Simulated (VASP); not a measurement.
# BaMnO3 (Pm-3m) in VASP: single point with PBEsol+D3(BJ)

Aim: the single point of BaMnO3 with PBEsol+D3(BJ).

Program: VASP 6.6.1. These are calculated values, not measurements. Logs are shortened: lines on timing, memory, paths and dates and some standing lists are left out, and cuts for length are marked.

## (1) The cell of the first run

It takes space group Pm-3m (No. 221, cubic). The conventional cell has a = 4.033 Å, b = 4.033 Å, c = 4.033 Å, α = 90.00°, β = 90.00°, γ = 90.00°. Within 3.8 Å of Ba (site symmetry m-3m) lie 12 O at 2.85 Å and 8 Mn at 3.49 Å. Mn (site symmetry m-3m) has 6 O at 2.02 Å within 2.7 Å. Within 2.7 Å of O (site symmetry 4/mmm) lie 2 Mn at 2.02 Å.

## (2) Single point, PBEsol+D3(BJ), collinear spin, ferromagnetic start

File INCAR:

```
PREC = Accurate ; ENCUT = 600
EDIFF = 1E-6 ; ISMEAR = -1
SIGMA = 0.1 ; LREAL = F
LASPH = T ; NELM = 200
ALGO = Normal ; ISIF = 2
LWAVE = F ; LCHARG = F
ISPIN = 2 ; MAGMOM = 0 2.8 0 0 0
LORBIT = 11 ; LMAXMIX = 4
GGA = PS ; IVDW = 12
NBANDS = 32 ; GGA_COMPAT = F
```

File KPOINTS:

```
Automatic mesh
0
Gamma
  5 5 5
```

File POSCAR:

```
BaMnO3
1.0
    4.0333100000      0.0000000000      0.0000000000
    0.0000000000      4.0333100000      0.0000000000
    0.0000000000      0.0000000000      4.0333100000
Ba Mn O
1 1 3
Direct
    0.5000000000      0.5000000000      0.5000000000
    0.0000000000      0.0000000000      0.0000000000
    0.5000000000      0.0000000000      0.0000000000
    0.0000000000      0.0000000000      0.5000000000
    0.0000000000      0.5000000000      0.0000000000
```

Potentials or basis: VASP PAW PBE potentials, release 64 (Ba_sv, Mn_pv, O).

On the command line:

```bash
cat potpaw_PBE.64/Ba_sv/POTCAR potpaw_PBE.64/Mn_pv/POTCAR potpaw_PBE.64/O/POTCAR > POTCAR
mpirun -np 1 vasp_std > vasp.out
```

OUTCAR:

```text
PREC = Accurate
   ENCUT = 600
   EDIFF = 1E-6
   ISMEAR = -1
   LREAL = F
   LASPH = T
   NELM = 200
   ISIF = 2
   ISPIN = 2
   LORBIT = 11
   GGA = PS
   IVDW = 12
 IVDW          = 12

 ion  position               nearest neighbor table
   1  0.500  0.500  0.500-   3 2.85   4 2.85   5 2.85   3 2.85   5 2.85   3 2.85   4 2.85   3 2.85
                             4 2.85   5 2.85   5 2.85   4 2.85   2 3.49   2 3.49   2 3.49   2 3.49
   2  0.000  0.000  0.000-   3 2.02   4 2.02   5 2.02   4 2.02   5 2.02   3 2.02   1 3.49   1 3.49
                             1 3.49   1 3.49   1 3.49   1 3.49   1 3.49   1 3.49
   3  0.500  0.000  0.000-   2 2.02   2 2.02   1 2.85   1 2.85   1 2.85   1 2.85
   4  0.000  0.000  0.500-   2 2.02   2 2.02   1 2.85   1 2.85   1 2.85   1 2.85
   5  0.000  0.500  0.000-   2 2.02   2 2.02   1 2.85   1 2.85   1 2.85   1 2.85

  LATTYP: Found a simple cubic cell.
 ALAT       =     4.0333100000

  Lattice vectors:

 A1 = (   4.0333100000,   0.0000000000,   0.0000000000)
 A2 = (   0.0000000000,   4.0333100000,   0.0000000000)
 A3 = (   0.0000000000,   0.0000000000,   4.0333100000)

Analysis of symmetry for initial positions (statically):
=====================================================================
 Subroutine PRICEL returns:
 Original cell was already a primitive cell.

 Routine SETGRP: Setting up the symmetry group for a
 simple cubic supercell.

 Subroutine GETGRP returns: Found 48 space group operations
 (whereof 48 operations were pure point group operations)
 out of a pool of 48 trial point group operations.

The static configuration has the point symmetry O_h .

Analysis of symmetry for dynamics (positions and initial velocities):
=====================================================================
 Subroutine PRICEL returns:
 Original cell was already a primitive cell.

 Routine SETGRP: Setting up the symmetry group for a
 simple cubic supercell.

 Subroutine GETGRP returns: Found 48 space group operations
 (whereof 48 operations were pure point group operations)
 out of a pool of 48 trial point group operations.

The dynamic configuration has the point symmetry O_h .

Analysis of structural, dynamic, and magnetic symmetry:
=====================================================================
 Subroutine PRICEL returns:
 Original cell was already a primitive cell.

 Routine SETGRP: Setting up the symmetry group for a
 simple cubic supercell.

 Subroutine GETGRP returns: Found 48 space group operations
 (whereof 48 operations were pure point group operations)
 out of a pool of 48 trial point group operations.

The overall configuration has the point symmetry O_h .

 Subroutine INISYM returns: Found 48 space group operations
 (whereof 48 operations are pure point group operations),
 and found     1 'primitive' translations

----------------------------------------------------------------------------------------

                                     Primitive cell

  volume of cell :      65.6122

  direct lattice vectors                    reciprocal lattice vectors
     4.033310000  0.000000000  0.000000000     0.247935319  0.000000000  0.000000000
     0.000000000  4.033310000  0.000000000     0.000000000  0.247935319  0.000000000
     0.000000000  0.000000000  4.033310000     0.000000000  0.000000000  0.247935319

  length of vectors
     4.033310000  4.033310000  4.033310000     0.247935319  0.247935319  0.247935319

  position of ions in fractional coordinates (direct lattice)
     0.500000000  0.500000000  0.500000000
     0.000000000  0.000000000  0.000000000
     0.500000000  0.000000000  0.000000000
     0.000000000  0.000000000  0.500000000
     0.000000000  0.500000000  0.000000000

  ion indices of the primitive-cell ions
   primitive index   ion index
                 1           1
                 2           2
                 3           3
                 4           4
                 5           5

----------------------------------------------------------------------------------------

 KPOINTS: Automatic mesh

Automatic generation of k-mesh.
[... 24 lines left out ...]
  0.200000  0.000000  0.000000      6.000000
  0.400000  0.000000  0.000000      6.000000
  0.200000  0.200000  0.000000     12.000000
  0.400000  0.200000  0.000000     24.000000
  0.400000  0.400000  0.000000     12.000000
  0.200000  0.200000  0.200000      8.000000
  0.400000  0.200000  0.200000     24.000000
  0.400000  0.400000  0.200000     24.000000
  0.400000  0.400000  0.400000      8.000000
   k-points           NKPTS =     10   k-points in BZ     NKDIM =     10   number of bands    NBANDS=     32
   number of dos      NEDOS =    301   number of ions     NIONS =      5
   total plane-waves  NPLWV =  32768
   dimension x,y,z NGX =    32 NGY =   32 NGZ =   32
   dimension x,y,z NGXF=    64 NGYF=   64 NGZF=   64
   ions per type =               1   1   3
   NGX,Y,Z   is equivalent  to a cutoff of  13.19, 13.19, 13.19 a.u.
   NGXF,Y,Z  is equivalent  to a cutoff of  26.38, 26.38, 26.38 a.u.
 SYSTEM =  unknown system
   PREC   = accura    normal or accurate (medium, high low for compatibility)
   ISTART =      0    job   : 0-new  1-cont  2-samecut
   ICHARG =      2    charge: 1-file 2-atom 10-const
   ISPIN  =      2    spin polarized calculation?
   LNONCOLLINEAR =      F non collinear calculations
   LSORBIT =      F    spin-orbit coupling
   LASPH  =      T    aspherical Exc in radial PAW
   ENCUT  =  600.0 eV  44.10 Ry    6.64 a.u.   8.06  8.06  8.06*2*pi/ulx,y,z
   NELM   =    200;   NELMIN=  2; NELMDL= -5     # of ELM steps
   EDIFF  = 0.1E-05   stopping-criterion for ELM
   LREAL  =      F    real-space projection
   EDIFFG = 0.1E-04   stopping-criterion for IOM
   NSW    =      0    number of steps for IOM
   IBRION =     -1    ionic relax: 0-MD 1-quasi-New 2-CG
   NFREE  =      0    steps in history (QN), initial steepest desc. (CG)
   ISIF   =      2    stress and relaxation
   ISYM   =      2    0-nonsym 1-usesym 2-fastsym
   POTIM  = 0.5000    time-step for ionic-motion
   TEBEG  =    0.0;   TEEND  =   0.0 temperature during run
   PSTRESS=    0.0 pullay stress
   NELECT =      41.0000    total number of electrons
   NUPDOWN=      -1.0000    fix difference up-down
   EMIN   =  10.00;   EMAX   =-10.00  energy-range for DOS
   EFERMI =   0.00;   METHOD = LEGACY
   ISMEAR =    -1;   SIGMA  =   0.10  broadening in eV -4-tet -1-fermi 0-gaus
   EFERMI_NEDOS =   21; number of points for ismear=-14 and -15
   IALGO  =     38    algorithm
   IMIX   =      4    mixing-type and parameters
     AMIX     =   0.40;   BMIX     =  1.00
     AMIX_MAG =   1.60;   BMIX_MAG =  1.00
  volume/ion in A,a.u.               =      13.12        88.55
  Fermi-wavevector in a.u.,A,eV,Ry     =   1.399613  2.644884 26.652663  1.958915
  Thomas-Fermi vector in A             =   2.522655
   LORBIT       =     11    0 simple, 1 ext, 2 COOP (PROOUT), +10 PAW based schemes
   GGA     = PS    functional components
   LHFCALC =     F    Hartree Fock is set to
   AEXX    =    0.0000 exact exchange contribution
   IVDW    =    12    specifies the selected vdW correction
   LEPSILON=     F    determine dielectric tensor
   LRPA    =     F    only Hartree local field effects (RPA)
 spin polarized calculation
  energy-cutoff  :      600.00
  volume of cell :       65.61
 maximum number of plane-waves:      2221
   NGX = 17   NGY = 17   NGZ = 17

 number of electron      41.0000030 magnetization       3.0553776

 Free energy of the ion-electron system (eV)
  ---------------------------------------------------
  ext. energy  EPLUGINS =         0.00000000
  ---------------------------------------------------
  free energy    TOTEN  =       -38.17816635 eV

  energy without entropy =      -38.07034054  energy(sigma->0) =      -38.12425345

 E-fermi :   3.0102     XC(G=0): -11.3711

 val. band max:        2.9881992715   @ k =   0.4000   0.4000   0.4000
 cond. band min:       3.0565688381   @ k =   0.4000   0.4000   0.0000
 fundamental gap:      0.0683695666
 Fermi energy:         3.0102187729

 spin component 1

 k-point     1 :       0.0000    0.0000    0.0000
  band No.  band energies     occupation
      1     -46.9146      1.00000
      2     -46.9146      1.00000
      3     -46.9146      1.00000
      4     -21.8074      1.00000
      5     -14.1796      1.00000
      6     -13.2140      1.00000
[... 339 lines left out ...]
     31      16.5649      0.00000
     32      16.8878      0.00000
 Fermi energy:         3.0102187729

 spin component 2

 k-point     1 :       0.0000    0.0000    0.0000
  band No.  band energies     occupation
      1     -43.6869      1.00000
      2     -43.6869      1.00000
      3     -43.6869      1.00000
      4     -21.8039      1.00000
      5     -14.1238      1.00000
      6     -13.1591      1.00000
[... 339 lines left out ...]
     31      16.9374      0.00000
     32      17.3439      0.00000

------------------------ aborting loop because EDIFF is reached ----------------------------------------

 Edisp (eV)   -0.96336

 E8    (eV) :    -0.6594

  FORCE on cell =-STRESS in cart. coord.  units (eV):
  Direction    XX          YY          ZZ          XY          YZ          ZX
  --------------------------------------------------------------------------------------
  -------------------------------------------------------------------------------------
  Total      -6.25163    -6.25163    -6.25163    -0.00000    -0.00000     0.00000
  in kB    -152.65775  -152.65775  -152.65775    -0.00000    -0.00000     0.00000
  external pressure =     -152.66 kB  Pullay stress =        0.00 kB

 VOLUME and BASIS-vectors are now :
 -----------------------------------------------------------------------------
  energy-cutoff  :      600.00
  volume of cell :       65.61
      direct lattice vectors                 reciprocal lattice vectors
     4.033310000  0.000000000  0.000000000     0.247935319  0.000000000  0.000000000
     0.000000000  4.033310000  0.000000000     0.000000000  0.247935319  0.000000000
     0.000000000  0.000000000  4.033310000     0.000000000  0.000000000  0.247935319

 POSITION                                       TOTAL-FORCE (eV/Angst)
 -----------------------------------------------------------------------------------
      2.01666      2.01666      2.01666         0.000000      0.000000      0.000000
      0.00000      0.00000      0.00000         0.000000      0.000000      0.000000
      2.01666      0.00000      0.00000         0.000000      0.000000      0.000000
      0.00000      0.00000      2.01666         0.000000      0.000000      0.000000
      0.00000      2.01666      0.00000         0.000000      0.000000      0.000000
 -----------------------------------------------------------------------------------
    total drift:                                0.000000      0.000000     -0.000000

  FREE ENERGIE OF THE ION-ELECTRON SYSTEM (eV)
  ---------------------------------------------------
  free  energy   TOTEN  =       -39.1415213553 eV

  energy  without entropy=      -39.0336955492  energy(sigma->0) =      -39.08760845

 total charge

# of ion       s       p       d       tot
------------------------------------------
    1        2.000   5.623   0.311   7.934
    2        0.279   6.315   4.804  11.398
    3        1.556   3.368   0.000   4.924
    4        1.556   3.368   0.000   4.924
    5        1.556   3.368   0.000   4.924
--------------------------------------------------
tot          6.947  22.043   5.114  34.104

 magnetization (x)

# of ion       s       p       d       tot
------------------------------------------
    1        0.001  -0.004   0.008   0.005
    2        0.013   0.013   2.898   2.925
    3        0.004   0.002   0.000   0.006
    4        0.004   0.002   0.000   0.006
    5        0.004   0.002   0.000   0.006
--------------------------------------------------
tot          0.026   0.016   2.906   2.948
```

It took 25 s on 1 thread of Intel Xeon 6975P-C (Granite Rapids), shared host; peak memory 0.23 GiB.

What came out:

```yaml
Free_energy: -39.1415 eV
Pressure: -15.3 GPa
Net_moment: 3.06 μB per cell
Site_moments: Ba +0.01; Mn +2.92; O +0.01 μB
Valence_electrons_inside_the_program's_atomic_spheres: Ba 7.93; Mn 11.40; O 4.92
Dispersion_energy_per_atom: -0.193 eV
```

Caveat: three body term missing; the cell stands under tension; the PAW data sets were made with another functional, which shifts forces and pressure a little; spin-orbit coupling is left out, which moves the levels of the heavy elements; a cell with one magnetic atom can't hold antiferromagnetic order, which such compounds often take; semilocal functionals often make such compounds metallic where correlation or magnetic order opens a gap, which also shifts bond lengths. With open d or f shells a metallic result of PBEsol can be an artefact of self-interaction; +U or a hybrid may open a gap.
